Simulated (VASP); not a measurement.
# TiSi₂: relaxation of the cell

TiSi₂, Fddd (no. 70), 6 atoms in the cell. LDA; PAW potentials Ti_sv, Si (LDA set).

## Input

INCAR.step1:
```
PREC     = Accurate       # precision mode
ENCUT    = 500            # plane-wave cutoff, eV
EDIFF    = 1E-8           # SCF threshold, eV
ISMEAR   = 1              # smearing method
SIGMA    = 0.2            # smearing width, eV
LREAL    = F              # projectors in reciprocal space
LASPH    = T              # aspherical terms in the spheres
ALGO     = Normal         # electronic algorithm
NELM     = 120            # most SCF steps
LWAVE    = F              # write WAVECAR
LCHARG   = F              # write CHGCAR
GGA      = CA             # functional
IBRION   = 2              # ionic algorithm
ISIF     = 3              # what is computed and relaxed
NSW      = 60             # ionic steps
EDIFFG   = -0.005         # ionic threshold
KPAR     = 4             
```

INCAR.step2, as INCAR.step1 but for:
```
- IBRION = 2
- EDIFFG = -0.005
+ IBRION = 1
+ EDIFFG = -0.001
```

KPOINTS:
```
k-points
0
Gamma
  12 12 12
```

POSCAR.step1:
```
TiSi2
1.0
    0.0000000000      4.1175163063      4.2628978354
    2.3895119538      0.0000000000      4.2628978354
    2.3895119538      4.1175163063      0.0000000000
Ti Si
2 4
Direct
    0.7500000000      0.7500000000      0.7500000000
    0.5000000000      0.5000000000      0.5000000000
    0.4125656100      0.0874343900      0.4125656100
    0.0874343900      0.4125656100      0.0874343900
    0.1625656100      0.8374343900      0.1625656100
    0.8374343900      0.1625656100      0.8374343900
```

Commands (each step's output is kept before the next begins):
```
cat potpaw_LDA.64/Ti_sv/POTCAR potpaw_LDA.64/Si/POTCAR > POTCAR
cp INCAR.step1 INCAR
cp POSCAR.step1 POSCAR
mpirun -np 4 vasp_std > vasp.out
cp CONTCAR POSCAR
cp INCAR.step2 INCAR
mpirun -np 4 vasp_std > vasp.out
```

## Result

- Volume (A^3): 81.085
- Pressure left (GPa): 0.00
- Ionic steps: 12
- SCF steps in all: 120

Ionic steps (each pass sets up its plane waves anew for its first cell):

| Pass | Step | Energy (eV) | Largest force (eV/A) | Volume (A^3/atom) | Pressure (GPa) | SCF steps |
|---|---|---|---|---|---|---|
| 1 | 1 | -44.90174 | 0.0731 | 13.9807 | -4.94 | 17 |
| 1 | 2 | -44.90794 | 0.0909 | 13.1273 | 5.15 | 13 |
| 1 | 3 | -44.94530 | 0.0828 | 13.5279 | -0.00 | 13 |
| 1 | 4 | -44.94717 | 0.0542 | 13.5113 | 0.01 | 9 |
| 1 | 5 | -44.94718 | 0.0558 | 13.5122 | 0.01 | 6 |
| 1 | 6 | -44.94781 | 0.0346 | 13.5109 | 0.03 | 7 |
| 1 | 7 | -44.94821 | 0.0004 | 13.5089 | 0.07 | 8 |
| 1 | 8 | -44.94820 | 0.0003 | 13.5219 | -0.09 | 8 |
| 1 | 9 | -44.94822 | 0.0000 | 13.5151 | -0.01 | 8 |
| 2 | 10 | -44.94737 | 0.0001 | 13.5151 | -0.01 | 17 |
| 2 | 11 | -44.94737 | 0.0003 | 13.5128 | 0.01 | 7 |
| 2 | 12 | -44.94737 | 0.0001 | 13.5141 | -0.00 | 7 |

The volume after each pass is 13.5151, 13.5141 A^3/atom.

VASP 6.6.1 took 577 s on 4 cores (Intel Xeon 6975P-C (Granite Rapids)), a shared host.
